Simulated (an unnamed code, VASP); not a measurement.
# Cross-check of Cu2O (Cuprite) between VASP and the unnamed code, part 2 of 3

One calculation is typed for both programs; each brings its own data sets. How far apart do they land? The cell is taken from a series of runs on this material, whose earlier steps may have relaxed, scaled, displaced or heated it; both programs get it as it stands.

VASP 6.6.1 and the unnamed code.

So far: The structure; the unnamed code: zone-centre phonons, PBEsol.

### 3. VASP: zone-centre phonons, PBEsol

Level of this step: PBEsol, no spin polarisation; plane waves and PAW (O, Cu) (VASP).

The same cell, functional and mesh now go to VASP, with its own data sets.

Lines of VASP's logs that name or quote its potential files are left out.

Input file INCAR:

```
SYSTEM = Cu2O
PREC = Accurate
ENCUT = 600
EDIFF = 1E-08
NELM = 120
ISMEAR = 0
SIGMA = 0.01
LREAL = .FALSE.
ALGO = Normal
GGA = PS
NBANDS = 34
LASPH = .TRUE.
LORBIT = 11
LWAVE = .FALSE.
LCHARG = .FALSE.
ISIF = 2
IBRION = 8
LEPSILON = .TRUE.
GGA_COMPAT = .FALSE.
EFERMI = MIDGAP
KPAR = 2
```

Input file POSCAR:

```
Cu2O
1.0
    4.2079621217      0.0000000000      0.0000000000
    0.0000000000      4.2079621217      0.0000000000
    0.0000000000      0.0000000000      4.2079621217
O Cu
2 4
Direct
    0.0000000000      0.0000000000      0.0000000000
    0.5000000000      0.5000000000      0.5000000000
    0.2500000000      0.2500000000      0.2500000000
    0.2500000000      0.7500000000      0.7500000000
    0.7500000000      0.7500000000      0.2500000000
    0.7500000000      0.2500000000      0.7500000000
```

Input file KPOINTS:

```
Automatic mesh
0
Gamma
8 8 8
0 0 0
```

The projector-augmented-wave data sets are O and Cu (PBE family, release 64).

The run is started by

```bash
$ mpirun -np 2 vasp_std
```

Log:

```text
[banner, memory and clock lines left out]
running    2 mpi-ranks, on    1 nodes
 distrk:  each k-point on    1 cores,    2 groups
 distr:  one band on    1 cores,    1 groups

 POSCAR found type information on POSCAR O Cu
 POSCAR found :  2 types and       6 ions
|                                                                             |
|               ----> ADVICE to this user running VASP <----                  |
|                                                                             |
|     You enforced a specific xc type in the INCAR file but a different       |
|     [... a line on the potential file left out ...]
|     I HOPE YOU KNOW WHAT YOU ARE DOING!                                     |
|                                                                             |

 LDA part: xc-table for (Slater+PW92), standard interpolation
 POSCAR, INCAR and KPOINTS ok, starting setup
 FFT: planning ... GRIDC
 FFT: planning ... GRID_SOFT
 FFT: planning ... GRID
 WAVECAR not read
 entering main loop
       N       E                     dE             d eps       ncg     rms          rms(c)
DAV:   1     0.555785770895E+03    0.55579E+03   -0.27795E+04  2380   0.292E+03
DAV:   2     0.632549216208E+02   -0.49253E+03   -0.47810E+03  2382   0.507E+02
DAV:   3    -0.294075212149E+02   -0.92662E+02   -0.89414E+02  3294   0.241E+02
DAV:   4    -0.362508874851E+02   -0.68434E+01   -0.67182E+01  3614   0.708E+01
DAV:   5    -0.363416537382E+02   -0.90766E-01   -0.90358E-01  3308   0.100E+01    0.195E+01
DAV:   6    -0.337190556769E+02    0.26226E+01   -0.69735E+01  3136   0.162E+02    0.132E+01
DAV:   7    -0.299000505188E+02    0.38190E+01   -0.16504E+01  3072   0.101E+02    0.325E+00
DAV:   8    -0.300023630033E+02   -0.10231E+00   -0.20563E+00  3318   0.950E+00    0.162E+00
DAV:   9    -0.299727262144E+02    0.29637E-01   -0.11163E-01  3454   0.456E+00    0.789E-01
DAV:  10    -0.299631716008E+02    0.95546E-02   -0.58726E-02  3322   0.447E+00    0.279E-01
DAV:  11    -0.299617833828E+02    0.13882E-02   -0.70031E-03  3710   0.112E+00    0.540E-02
DAV:  12    -0.299617689208E+02    0.14462E-04   -0.75618E-04  2928   0.281E-01    0.300E-02
DAV:  13    -0.299617679703E+02    0.95051E-06   -0.20269E-04  3188   0.211E-01    0.147E-02
DAV:  14    -0.299617647479E+02    0.32224E-05   -0.21636E-05  3336   0.101E-01    0.431E-03
DAV:  15    -0.299617645349E+02    0.21303E-06   -0.10681E-06  3570   0.163E-02    0.230E-03
DAV:  16    -0.299617645133E+02    0.21574E-07   -0.45423E-07  3232   0.518E-03    0.191E-04
DAV:  17    -0.299617645201E+02   -0.67785E-08   -0.36139E-08  2092   0.180E-03
   1 F= -.29961765E+02 E0= -.29961765E+02  d E =0.000000E+00
 Linear response reoptimize wavefunctions to high precision
DAV:   1    -0.299617645374E+02   -0.17300E-07   -0.33475E-09  1362   0.638E-04
DAV:   2    -0.299617645375E+02   -0.11278E-09   -0.87441E-10  1322   0.305E-04
DAV:   3    -0.299617645376E+02   -0.65484E-10   -0.22893E-10  1322   0.162E-04
 Linear response G [H, r] |phi>, progress :
  Direction:   1
       N       E                     dE             d eps       ncg     rms
RMM:   1    -0.158876819419E+03   -0.15888E+03   -0.48432E+02  3434   0.413E+02
RMM:   2    -0.153641260626E+03    0.52356E+01   -0.23922E+01  2966   0.843E+01
RMM:   3    -0.158270729873E+03   -0.46295E+01   -0.19881E+01  3668   0.316E+01
RMM:   4    -0.158812153562E+03   -0.54142E+00   -0.15747E+00  3615   0.652E+00
RMM:   5    -0.158849873478E+03   -0.37720E-01   -0.17427E-01  3775   0.190E+00
RMM:   6    -0.158854156346E+03   -0.42829E-02   -0.21173E-02  3885   0.535E-01
RMM:   7    -0.158855070327E+03   -0.91398E-03   -0.36382E-03  3844   0.179E-01
RMM:   8    -0.158855175719E+03   -0.10539E-03   -0.57693E-04  3919   0.668E-02
RMM:   9    -0.158855197542E+03   -0.21823E-04   -0.13310E-04  3850   0.306E-02
RMM:  10    -0.158855202728E+03   -0.51859E-05   -0.69762E-05  3856   0.174E-02
RMM:  11    -0.158855204204E+03   -0.14760E-05   -0.65008E-05  3631   0.140E-02
RMM:  12    -0.158855204802E+03   -0.59825E-06   -0.67124E-05  3332   0.127E-02
RMM:  13    -0.158855204329E+03    0.47333E-06   -0.61497E-05  3149   0.125E-02
RMM:  14    -0.158855204757E+03   -0.42820E-06   -0.65501E-05  3115   0.126E-02
RMM:  15    -0.158855205241E+03   -0.48358E-06   -0.70275E-05  3078   0.126E-02
 Linear response G [H, r] |phi>, progress :
  Direction:   2
       N       E                     dE             d eps       ncg     rms
RMM:   1    -0.158302962247E+03   -0.15830E+03   -0.47649E+02  3503   0.413E+02
RMM:   2    -0.156210985136E+03    0.20920E+01   -0.23934E+01  2943   0.815E+01
RMM:   3    -0.160592215435E+03   -0.43812E+01   -0.19669E+01  3700   0.315E+01
RMM:   4    -0.161136458645E+03   -0.54424E+00   -0.14726E+00  3598   0.655E+00
RMM:   5    -0.161173743223E+03   -0.37285E-01   -0.17180E-01  3790   0.204E+00
[...]
RMM:  10    -0.242392275303E+01   -0.21958E-06   -0.78284E-07  3204   0.249E-03
RMM:  11    -0.242392277574E+01   -0.22713E-07   -0.24487E-07  2876   0.982E-04
RMM:  12    -0.242392277662E+01   -0.87483E-09   -0.18389E-07  2526   0.698E-04
RMM:  13    -0.242392277886E+01   -0.22388E-08   -0.20072E-07  2264   0.637E-04
RMM:  14    -0.242392278002E+01   -0.11606E-08   -0.20991E-07  2137   0.643E-04
RMM:  15    -0.242392278000E+01    0.20061E-10   -0.20703E-07  2135   0.656E-04
[...]
RMM:  10    -0.194370339158E+01    0.13697E-03   -0.21273E-06  8164   0.948E-03    0.117E-03
RMM:  11    -0.194372660520E+01   -0.23214E-04   -0.22450E-07  8268   0.274E-03    0.506E-04
RMM:  12    -0.194373358754E+01   -0.69823E-05   -0.15696E-07  7527   0.129E-03    0.986E-05
RMM:  13    -0.194373868855E+01   -0.51010E-05   -0.11845E-07  8420   0.854E-04    0.350E-05
RMM:  14    -0.194373889477E+01   -0.20621E-06   -0.10658E-07  7235   0.682E-04    0.105E-05
RMM:  15    -0.194373932889E+01   -0.43412E-06   -0.12921E-07  5950   0.650E-04    0.109E-05
RMM:  16    -0.194373916113E+01    0.16776E-06   -0.11459E-07  4937   0.667E-04    0.412E-06
 change of polarisation eV/A/(eV/A) component  2 :    -0.395     3.753    -0.299
 dielectric tensor                  component  2 :    -0.959    10.114    -0.726
 Linear response to external field, progress :
  Direction:   3
       N       E                     dE             d eps       ncg     rms          rms(c)
RMM:   1    -0.826379151367E+00   -0.82638E+00   -0.36317E+00  5640   0.344E+01
RMM:   2    -0.170777795866E+01   -0.88140E+00    0.17675E+00  6279   0.727E+00    0.149E+00
RMM:   3    -0.184729859304E+01   -0.13952E+00    0.43377E-01  6471   0.373E+00    0.854E-01
RMM:   4    -0.193494937346E+01   -0.87651E-01   -0.28433E-02  7293   0.227E+00    0.102E-01
RMM:   5    -0.193888055132E+01   -0.39312E-02    0.55099E-04  7349   0.939E-01    0.724E-02
RMM:   6    -0.194140540250E+01   -0.25249E-02   -0.57304E-04  6936   0.434E-01    0.355E-02
RMM:   7    -0.194339235122E+01   -0.19869E-02   -0.40244E-04  6958   0.220E-01    0.975E-03
RMM:   8    -0.194365263230E+01   -0.26028E-03   -0.25112E-04  8133   0.950E-02    0.663E-03
RMM:   9    -0.194384155535E+01   -0.18892E-03   -0.23222E-05  8125   0.235E-02    0.249E-03
RMM:  10    -0.194370290145E+01    0.13865E-03   -0.25066E-06  8132   0.952E-03    0.120E-03
RMM:  11    -0.194372644125E+01   -0.23540E-04   -0.55847E-07  8266   0.275E-03    0.518E-04
RMM:  12    -0.194373369105E+01   -0.72498E-05   -0.52573E-07  7523   0.130E-03    0.102E-04
RMM:  13    -0.194373896777E+01   -0.52767E-05   -0.33767E-07  8411   0.854E-04    0.353E-05
RMM:  14    -0.194373912043E+01   -0.15265E-06   -0.38392E-07  7243   0.681E-04    0.105E-05
RMM:  15    -0.194373954552E+01   -0.42510E-06   -0.35357E-07  5947   0.645E-04    0.111E-05
RMM:  16    -0.194373935887E+01    0.18666E-06   -0.35844E-07  4951   0.664E-04    0.410E-06
 change of polarisation eV/A/(eV/A) component  3 :    -0.309    -0.384     3.753
 dielectric tensor                  component  3 :    -0.751    -0.934    10.114
 Linear response DOF=           2
 Linear response progress:
  Degree of freedom:   1/  2
       N       E                     dE             d eps       ncg     rms          rms(c)
RMM:   1    -0.379404723685E+00   -0.37940E+00    0.39035E-01 15190   0.507E+00
RMM:   2    -0.362554895934E+00    0.16850E-01   -0.24283E-02  8212   0.190E+00    0.144E-01
RMM:   3    -0.364804317326E+00   -0.22494E-02   -0.94151E-03 10170   0.620E-01    0.743E-02
RMM:   4    -0.365333316534E+00   -0.52900E-03   -0.98645E-04  8883   0.338E-01    0.828E-02
RMM:   5    -0.366072896055E+00   -0.73958E-03   -0.35217E-04  8884   0.191E-01    0.165E-02
RMM:   6    -0.366108923362E+00   -0.36027E-04   -0.17268E-04 11502   0.670E-02    0.797E-03
RMM:   7    -0.366068842796E+00    0.40081E-04   -0.50336E-06 10535   0.157E-02    0.623E-03
RMM:   8    -0.366068147268E+00    0.69553E-06   -0.14156E-06 11393   0.828E-03    0.107E-03
RMM:   9    -0.366060115054E+00    0.80322E-05   -0.20898E-07 11203   0.261E-03    0.440E-04
RMM:  10    -0.366054854510E+00    0.52605E-05   -0.11511E-08 11361   0.162E-03    0.198E-04
RMM:  11    -0.366054628978E+00    0.22553E-06    0.18011E-08  9987   0.680E-04    0.140E-04
RMM:  12    -0.366055423392E+00   -0.79441E-06    0.63147E-08 11436   0.518E-04    0.218E-05
RMM:  13    -0.366055607671E+00   -0.18428E-06    0.94909E-08 11710   0.381E-04    0.224E-05
RMM:  14    -0.366055519225E+00    0.88446E-07    0.10896E-07 11885   0.328E-04    0.944E-06
RMM:  15    -0.366055425045E+00    0.94179E-07    0.11664E-07 12542   0.330E-04    0.211E-06
RMM:  16    -0.366055421278E+00    0.37677E-08    0.11724E-07 12872   0.316E-04    0.433E-07
RMM:  17    -0.366055430186E+00   -0.89080E-08    0.11632E-07 11955   0.313E-04    0.355E-07
RMM:  18    -0.366055428918E+00    0.12680E-08    0.11455E-07 10020   0.313E-04    0.543E-08
 first order change of Fermi-energy   0.17290E-03
 force on displaced ion       1 direction 1 : -19.082  -0.000   0.000
 Born effective charge ion    1 direction 1 :  -1.716   0.000   0.000
 Linear response progress:
  Degree of freedom:   2/  2
       N       E                     dE             d eps       ncg     rms          rms(c)
RMM:   1    -0.249101679920E+00   -0.24910E+00   -0.32376E-01 15804   0.702E+00
RMM:   2    -0.243196406290E+00    0.59053E-02   -0.12864E-02 12865   0.136E+00    0.161E-01
RMM:   3    -0.243682304108E+00   -0.48590E-03   -0.34394E-03 15342   0.379E-01    0.102E-01
RMM:   4    -0.244023319964E+00   -0.34102E-03   -0.40845E-04 15329   0.142E-01    0.141E-02
RMM:   5    -0.243989696952E+00    0.33623E-04   -0.19419E-05 15744   0.307E-02    0.695E-03
RMM:   6    -0.243994183850E+00   -0.44869E-05   -0.22041E-06 14063   0.915E-03    0.377E-03
RMM:   7    -0.243995522135E+00   -0.13383E-05   -0.57310E-08 13318   0.959E-03    0.207E-03
RMM:   8    -0.243994516319E+00    0.10058E-05   -0.12846E-06 13340   0.593E-03    0.454E-04
RMM:   9    -0.243990208602E+00    0.43077E-05   -0.58311E-07 16330   0.223E-03    0.247E-04
RMM:  10    -0.243989002518E+00    0.12061E-05    0.50553E-08 15424   0.686E-04    0.142E-04
RMM:  11    -0.243988115048E+00    0.88747E-06   -0.17439E-07 15629   0.386E-04    0.572E-05
RMM:  12    -0.243988030404E+00    0.84644E-07   -0.17365E-08 14513   0.341E-04    0.343E-05
RMM:  13    -0.243987987238E+00    0.43166E-07   -0.22580E-07 17330   0.275E-04    0.162E-05
RMM:  14    -0.243987886797E+00    0.10044E-06   -0.10854E-07 17859   0.265E-04    0.596E-06
RMM:  15    -0.243987897765E+00   -0.10968E-07   -0.97645E-08 18311   0.243E-04    0.225E-06
RMM:  16    -0.243987898201E+00   -0.43551E-09   -0.85261E-08 18560   0.238E-04    0.112E-06
 first order change of Fermi-energy   0.87399E-04
 force on displaced ion       3 direction 1 : -10.613  -9.028  -9.028
 Born effective charge ion    3 direction 1 :   0.854   0.383   0.383
 Born effective charges drift removed
 Linear response finished
```

[end of part 2 of 3]

[Lines on the potential files, build, host, timing and source positions are cut from VASP's logs without a mark.]

[Logs are printed without paths, hosts, clocks, repeated set-up lines and the standing remarks that a program may print on its own settings, such as how far it seeks lower states.]

[Hosts, paths, dates, database ids (printed as entryN), source tags and the programs' standing remarks are cut or masked in the printed files.]

[VASP runs that did not converge can be left out without a line of their own.]
